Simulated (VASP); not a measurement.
# ZrNbB4 (P6/mmm) in VASP: further runs

Runs on ZrNbB4. Level: PBEsol+D4. Tasks: single point.

Program: VASP 6.6.1. These are calculated values, not measurements. Logs are shortened: lines on timing, memory, paths and dates and some standing lists are left out, and cuts for length are marked.

## (1) The cell of the first run

Symmetry: P6/mmm, No. 191, hexagonal system. Conventional cell: a = 3.138 Å, b = 3.138 Å, c = 6.886 Å, α = 90.00°, β = 90.00°, γ = 120.00°. Within 3.3 Å of Zr (site symmetry 6/mmm) lie 12 B at 2.53 Å and 6 Zr at 3.14 Å. Within 3.3 Å of Nb (site symmetry 6/mmm) lie 12 B at 2.46 Å and 6 Nb at 3.14 Å. Within 2.4 Å of B (site symmetry 3m) lie 3 B at 1.81 Å.

## (2) Single point, PBEsol+D4

The input, INCAR:

```
SYSTEM = ZrNbB4
PREC = Accurate
ENCUT = 520
EDIFF = 1E-6
ISMEAR = -1
SIGMA = 0.1
LREAL = .False.
LASPH = .True.
NELM = 80
ALGO = Normal
ISIF = 2
LWAVE = .False.
LCHARG = .False.
GGA = PS
IVDW = 13
NBANDS = 28
```

The input, KPOINTS:

```
Automatic mesh
0
Gamma
  8 8 4
  0 0 0
```

The input, POSCAR:

```
ZrNbB4
1.0
    3.1384440000      0.0000000000      0.0000000000
   -1.5692220000      2.7179720000      0.0000000000
    0.0000000000      0.0000000000      6.8857280000
Zr Nb B
1 1 4
Direct
    0.0000000000      0.0000000000      0.5000000000
    0.0000000000      0.0000000000      0.0000000000
    0.3333330000      0.6666670000      0.7573860000
    0.3333330000      0.6666670000      0.2426140000
    0.6666670000      0.3333330000      0.7573860000
    0.6666670000      0.3333330000      0.2426140000
```

Potentials or basis: VASP PAW PBE potentials, release 64 (Zr_sv, Nb_sv, B).

Launch:

```sh
> cat potpaw_PBE.64/Zr_sv/POTCAR potpaw_PBE.64/Nb_sv/POTCAR potpaw_PBE.64/B/POTCAR > POTCAR
> mpirun -np 1 vasp_std > vasp.out
```

OUTCAR:

```text
SYSTEM = ZrNbB4
   PREC = Accurate
   ENCUT = 520
   EDIFF = 1E-6
   ISMEAR = -1
   LREAL = .False.
   LASPH = .True.
   NELM = 80
   ISIF = 2
   GGA = PS
   IVDW = 13

 ion  position               nearest neighbor table
   1  0.000  0.000  0.500-   3 2.53   4 2.53   5 2.53   6 2.53   3 2.53   4 2.53   5 2.53   6 2.53
                             5 2.53   6 2.53   3 2.53   4 2.53   2 3.44   2 3.44
   2  0.000  0.000  0.000-   3 2.46   4 2.46   5 2.46   6 2.46   3 2.46   4 2.46   5 2.46   6 2.46
                             5 2.46   6 2.46   3 2.46   4 2.46   1 3.44   1 3.44
   3  0.333  0.667  0.757-   5 1.81   5 1.81   5 1.81   2 2.46   2 2.46   2 2.46   1 2.53   1 2.53
                             1 2.53
   4  0.333  0.667  0.243-   6 1.81   6 1.81   6 1.81   2 2.46   2 2.46   2 2.46   1 2.53   1 2.53
                             1 2.53
   5  0.667  0.333  0.757-   3 1.81   3 1.81   3 1.81   2 2.46   2 2.46   2 2.46   1 2.53   1 2.53
                             1 2.53
   6  0.667  0.333  0.243-   4 1.81   4 1.81   4 1.81   2 2.46   2 2.46   2 2.46   1 2.53   1 2.53
                             1 2.53

  LATTYP: Found a hexagonal cell.
 ALAT       =     3.1384440000
 C/A-ratio  =     2.1939942213

  Lattice vectors:

 A1 = (   3.1384440000,   0.0000000000,   0.0000000000)
 A2 = (  -1.5692220000,   2.7179720000,   0.0000000000)
 A3 = (   0.0000000000,   0.0000000000,   6.8857280000)

Analysis of symmetry for initial positions (statically):
=====================================================================
 Subroutine PRICEL returns:
 Original cell was already a primitive cell.

 Routine SETGRP: Setting up the symmetry group for a
 hexagonal supercell.

 Subroutine GETGRP returns: Found 24 space group operations
 (whereof 24 operations were pure point group operations)
 out of a pool of 24 trial point group operations.

The static configuration has the point symmetry D_6h.

Analysis of symmetry for dynamics (positions and initial velocities):
=====================================================================
 Subroutine PRICEL returns:
 Original cell was already a primitive cell.

 Routine SETGRP: Setting up the symmetry group for a
 hexagonal supercell.

 Subroutine GETGRP returns: Found 24 space group operations
 (whereof 24 operations were pure point group operations)
 out of a pool of 24 trial point group operations.

The dynamic configuration has the point symmetry D_6h.

 Subroutine INISYM returns: Found 24 space group operations
 (whereof 24 operations are pure point group operations),
 and found     1 'primitive' translations

----------------------------------------------------------------------------------------

                                     Primitive cell

  volume of cell :      58.7367

  direct lattice vectors                    reciprocal lattice vectors
     3.138444000  0.000000000  0.000000000     0.318629232  0.183960688  0.000000000
    -1.569222000  2.717972000  0.000000000     0.000000000  0.367921377  0.000000000
     0.000000000  0.000000000  6.885728000     0.000000000  0.000000000  0.145227927

  length of vectors
     3.138444000  3.138443799  6.885728000     0.367921353  0.367921377  0.145227927

  position of ions in fractional coordinates (direct lattice)
     0.000000000  0.000000000  0.500000000
     0.000000000  0.000000000  0.000000000
     0.333333000  0.666667000  0.757386000
     0.333333000  0.666667000  0.242614000
     0.666667000  0.333333000  0.757386000
     0.666667000  0.333333000  0.242614000

  ion indices of the primitive-cell ions
   primitive index   ion index
                 1           1
                 2           2
                 3           3
                 4           4
                 5           5
                 6           6

----------------------------------------------------------------------------------------

 KPOINTS: Automatic mesh

Automatic generation of k-mesh.
 Grid dimensions read from file:
 generate k-points for:    8    8    4

 Generating k-lattice:

  Cartesian coordinates                     Fractional coordinates (reciprocal lattice)
     0.039828654  0.022995086  0.000000000     0.125000000 -0.000000000  0.000000000
     0.000000000  0.045990172  0.000000000     0.000000000  0.125000000  0.000000000
     0.000000000  0.000000000  0.036306982     0.000000000  0.000000000  0.250000000

  Length of vectors
     0.045990169  0.045990172  0.036306982

  Shift w.r.t. Gamma in fractional coordinates (k-lattice)
     0.000000000  0.000000000  0.000000000

 Subroutine IBZKPT returns following result:
 ===========================================

 Found     30 irreducible k-points:

 Following reciprocal coordinates:
            Coordinates               Weight
  0.000000  0.000000  0.000000      1.000000
  0.125000  0.000000  0.000000      6.000000
  0.250000  0.000000  0.000000      6.000000
  0.375000  0.000000  0.000000      6.000000
  0.500000  0.000000  0.000000      3.000000
  0.125000  0.125000  0.000000      6.000000
[... 16 lines left out ...]
  0.250000  0.000000  0.500000      6.000000
  0.375000  0.000000  0.500000      6.000000
 [... further k-points ...]
   k-points           NKPTS =     30   k-points in BZ     NKDIM =     30   number of bands    NBANDS=     28
   number of dos      NEDOS =    301   number of ions     NIONS =      6
   total plane-waves  NPLWV =  31104
   dimension x,y,z NGX =    24 NGY =   24 NGZ =   54
   dimension x,y,z NGXF=    48 NGYF=   48 NGZF=  108
   ions per type =               1   1   4
   NGX,Y,Z   is equivalent  to a cutoff of  12.71, 12.71, 13.04 a.u.
   NGXF,Y,Z  is equivalent  to a cutoff of  25.43, 25.43, 26.08 a.u.
 SYSTEM =  ZrNbB4
   PREC   = accura    normal or accurate (medium, high low for compatibility)
   ISTART =      0    job   : 0-new  1-cont  2-samecut
   ICHARG =      2    charge: 1-file 2-atom 10-const
   ISPIN  =      1    spin polarized calculation?
   LNONCOLLINEAR =      F non collinear calculations
   LSORBIT =      F    spin-orbit coupling
   LASPH  =      T    aspherical Exc in radial PAW
   ENCUT  =  520.0 eV  38.22 Ry    6.18 a.u.   5.84  5.84 12.80*2*pi/ulx,y,z
   NELM   =     80;   NELMIN=  2; NELMDL= -5     # of ELM steps
   EDIFF  = 0.1E-05   stopping-criterion for ELM
   LREAL  =      F    real-space projection
   EDIFFG = 0.1E-04   stopping-criterion for IOM
   NSW    =      0    number of steps for IOM
   IBRION =     -1    ionic relax: 0-MD 1-quasi-New 2-CG
   NFREE  =      0    steps in history (QN), initial steepest desc. (CG)
   ISIF   =      2    stress and relaxation
   ISYM   =      2    0-nonsym 1-usesym 2-fastsym
   POTIM  = 0.5000    time-step for ionic-motion
   TEBEG  =    0.0;   TEEND  =   0.0 temperature during run
   PSTRESS=    0.0 pullay stress
   NELECT =      37.0000    total number of electrons
   NUPDOWN=      -1.0000    fix difference up-down
   EMIN   =  10.00;   EMAX   =-10.00  energy-range for DOS
   EFERMI =   0.00;   METHOD = LEGACY
   ISMEAR =    -1;   SIGMA  =   0.10  broadening in eV -4-tet -1-fermi 0-gaus
   EFERMI_NEDOS =   21; number of points for ismear=-14 and -15
   IALGO  =     38    algorithm
   IMIX   =      4    mixing-type and parameters
     AMIX     =   0.40;   BMIX     =  1.00
     AMIX_MAG =   1.60;   BMIX_MAG =  1.00
  volume/ion in A,a.u.               =       9.79        66.06
  Fermi-wavevector in a.u.,A,eV,Ry     =   1.403370  2.651986 26.795976  1.969449
  Thomas-Fermi vector in A             =   2.526039
   LORBIT       =      0    0 simple, 1 ext, 2 COOP (PROOUT), +10 PAW based schemes
   GGA     = PS    functional components
   LHFCALC =     F    Hartree Fock is set to
   AEXX    =    0.0000 exact exchange contribution
   IVDW    =    13    specifies the selected vdW correction
   LEPSILON=     F    determine dielectric tensor
   LRPA    =     F    only Hartree local field effects (RPA)
 non-spin polarized calculation
  energy-cutoff  :      520.00
  volume of cell :       58.74
 maximum number of plane-waves:      1600
 NGX is ok and might be reduce to    24
   NGX = 11   NGY = 11   NGZ = 25

 number of electron      36.9999998 magnetization

 Free energy of the ion-electron system (eV)
  ---------------------------------------------------
  ext. energy  EPLUGINS =         0.00000000
  ---------------------------------------------------
  free energy    TOTEN  =       -53.82944275 eV

  energy without entropy =      -53.78230941  energy(sigma->0) =      -53.80587608

 E-fermi :  11.4602     XC(G=0): -12.8155

 val. band max:       11.3957628248   @ k =   0.1250   0.0000   0.5000
 cond. band min:      11.5477123368   @ k =   0.1250   0.0000   0.0000
 fundamental gap:      0.1519495120
 Fermi energy:        11.4601633484

 k-point     1 :       0.0000    0.0000    0.0000
  band No.  band energies     occupation
      1     -44.1718      2.00000
      2     -37.3519      2.00000
      3     -20.4957      2.00000
      4     -19.9644      2.00000
      5     -19.9644      2.00000
      6     -15.8249      2.00000
[... 20 lines left out ...]
     27      15.7864      0.00000
     28      16.2052      0.00000

 k-point     2 :       0.1250    0.0000    0.0000
  band No.  band energies     occupation
      1     -44.1607      2.00000
      2     -37.3328      2.00000
      3     -20.4761      2.00000
      4     -20.0634      2.00000
      5     -19.9866      2.00000
      6     -15.7915      2.00000
[... 20 lines left out ...]
     27      16.8193      0.00000
     28      17.0264      0.00000

 k-point     3 :       0.2500    0.0000    0.0000
  band No.  band energies     occupation
      1     -44.1339      2.00000
      2     -37.2864      2.00000
      3     -20.4285      2.00000
      4     -20.2963      2.00000
      5     -20.0397      2.00000
      6     -15.7097      2.00000
[... 616 lines left out ...]
      3     -20.4252      2.00000
      4     -20.2963      2.00000
      5     -20.0397      2.00000
      6     -15.7189      2.00000
[... 20 lines left out ...]
     27      16.4766      0.00000
     28      16.6818      0.00000

 k-point    24 :       0.3750    0.0000    0.5000
  band No.  band energies     occupation
      1     -44.1070      2.00000
      2     -37.2394      2.00000
      3     -20.5213      2.00000
      4     -20.3774      2.00000
      5     -20.0922      2.00000
      6     -15.8438      2.00000
[... 20 lines left out ...]
     27      17.1476      0.00000
     28      17.3098      0.00000

 [... further k-points ...]

------------------------ aborting loop because EDIFF is reached ----------------------------------------

  DFT-D4 for vdW energy calculation

  Edisp (eV):   -1.18203

  FORCE on cell =-STRESS in cart. coord.  units (eV):
  Direction    XX          YY          ZZ          XY          YZ          ZX
  --------------------------------------------------------------------------------------
  -------------------------------------------------------------------------------------
  Total      -2.99347    -2.99347    -4.61542     0.00000     0.00000    -0.00000
  in kB     -81.65384   -81.65383  -125.89610     0.00000     0.00000    -0.00000
  external pressure =      -96.40 kB  Pullay stress =        0.00 kB

 VOLUME and BASIS-vectors are now :
 -----------------------------------------------------------------------------
  energy-cutoff  :      520.00
  volume of cell :       58.74
      direct lattice vectors                 reciprocal lattice vectors
     3.138444000  0.000000000  0.000000000     0.318629232  0.183960688  0.000000000
    -1.569222000  2.717972000  0.000000000     0.000000000  0.367921377  0.000000000
     0.000000000  0.000000000  6.885728000     0.000000000  0.000000000  0.145227927

 POSITION                                       TOTAL-FORCE (eV/Angst)
 -----------------------------------------------------------------------------------
      0.00000      0.00000      3.44286        -0.000000      0.000000      0.000000
      0.00000      0.00000      0.00000        -0.000000      0.000000      0.000000
     -0.00000      1.81198      5.21515         0.000000     -0.000000      0.079608
     -0.00000      1.81198      1.67057         0.000000     -0.000000     -0.079608
      1.56922      0.90599      5.21515        -0.000000      0.000000      0.079608
      1.56922      0.90599      1.67057        -0.000000      0.000000     -0.079608
 -----------------------------------------------------------------------------------
    total drift:                                0.000000     -0.000000      0.000000

  FREE ENERGIE OF THE ION-ELECTRON SYSTEM (eV)
  ---------------------------------------------------
  free  energy   TOTEN  =       -55.0114716338 eV

  energy  without entropy=      -54.9643382983  energy(sigma->0) =      -54.98790497
```

It took 2.2 min on 1 thread of AMD EPYC 7R13, shared host; peak memory 0.18 GiB.

Results:

* Free energy: -55.0115 eV
* Pressure: -9.6 GPa
* Largest force: 0.080 eV/Å
* Dispersion energy per atom: -0.197 eV

Forces in eV/Å, atoms in the order of the input:
```
Zr   0.000  0.000  0.000
Nb   0.000  0.000  0.000
B    0.000  0.000  0.080
B    0.000  0.000 -0.080
B    0.000  0.000  0.080
B    0.000  0.000 -0.080
```

Levels at points of the mesh, in eV from the Fermi level:
| k point | band 16 | band 17 | band 18 | band 19 | band 20 | band 21 |
| --- | --- | --- | --- | --- | --- | --- |
| (0.00, 0.00, 0.00) | -1.56 | -1.56 | -1.03 | -1.03 | -0.26 | -0.26 |
| (0.50, 0.00, 0.00) | -3.75 | -3.59 | -2.82 | 1.12 | 1.84 | 2.50 |
| (0.00, 0.00, 0.50) | -2.56 | -0.98 | -0.57 | -0.57 | -0.45 | 0.91 |
| (0.50, 0.00, 0.50) | -3.83 | -3.52 | -3.46 | 0.60 | 1.12 | 2.65 |

Caveat: the PAW data sets were made with another functional, which shifts forces and pressure a little; pairwise dispersion overbinds metals, which lowers pressure and volume.

## (3) Single point, PBEsol+D4

The input, INCAR:

```
ALGO = Normal ; EDIFF = 1E-6
ENCUT = 520 ; GGA = PS
ISIF = 2 ; ISMEAR = -1
IVDW = 13 ; LASPH = T
LCHARG = F ; LREAL = F
LWAVE = F ; NBANDS = 28
NELM = 100 ; PREC = Accurate
SIGMA = 0.1
```

The input, KPOINTS:

```
k-points
0
Gamma
  8 8 4
```

POSCAR is that of step 2.

Potentials or basis: VASP PAW PBE potentials, release 64 (Zr_sv, Nb_sv, B).

Launch:

```sh
> cat potpaw_PBE.64/Zr_sv/POTCAR potpaw_PBE.64/Nb_sv/POTCAR potpaw_PBE.64/B/POTCAR > POTCAR
> mpirun -np 1 vasp_std > vasp.out
```

Wall time 2 min (1 thread of AMD EPYC 7R13, shared host); peak memory 0.18 GiB.

Results (log left out):

```
Free energy                : -55.0115 eV
Pressure                   : -9.6 GPa
Largest force              : 0.080 eV/Å
Dispersion energy per atom : -0.197 eV
```

Forces in eV/Å, atoms in the order of the input:
```
Zr   0.000  0.000  0.000
Nb   0.000  0.000  0.000
B    0.000  0.000  0.080
B    0.000  0.000 -0.080
B    0.000  0.000  0.080
B    0.000  0.000 -0.080
```

Stress tensor (GPa, compression positive):
```
 -8.17   0.00   0.00
  0.00  -8.17   0.00
  0.00   0.00 -12.59
```

Levels at points of the mesh, in eV from the Fermi level:
```
           k point  band 14  band 15  band 16  band 17  band 18  band 19  band 20  band 21  band 22  band 23
(0.00, 0.00, 0.00)    -3.55    -2.89    -1.56    -1.56    -1.03    -1.03    -0.26    -0.26     1.01     2.39
(0.50, 0.00, 0.00)    -5.15    -4.67    -3.75    -3.59    -2.82     1.12     1.84     2.50     2.64     3.67
(0.00, 0.00, 0.50)    -3.32    -2.56    -2.56    -0.98    -0.57    -0.57    -0.45     0.91     0.91     1.52
(0.50, 0.00, 0.50)    -4.61    -4.30    -3.83    -3.52    -3.46     0.60     1.12     2.65     2.69     3.70
```

Caveat: the PAW data sets were made with another functional, which shifts forces and pressure a little; pairwise dispersion overbinds metals, which lowers pressure and volume.
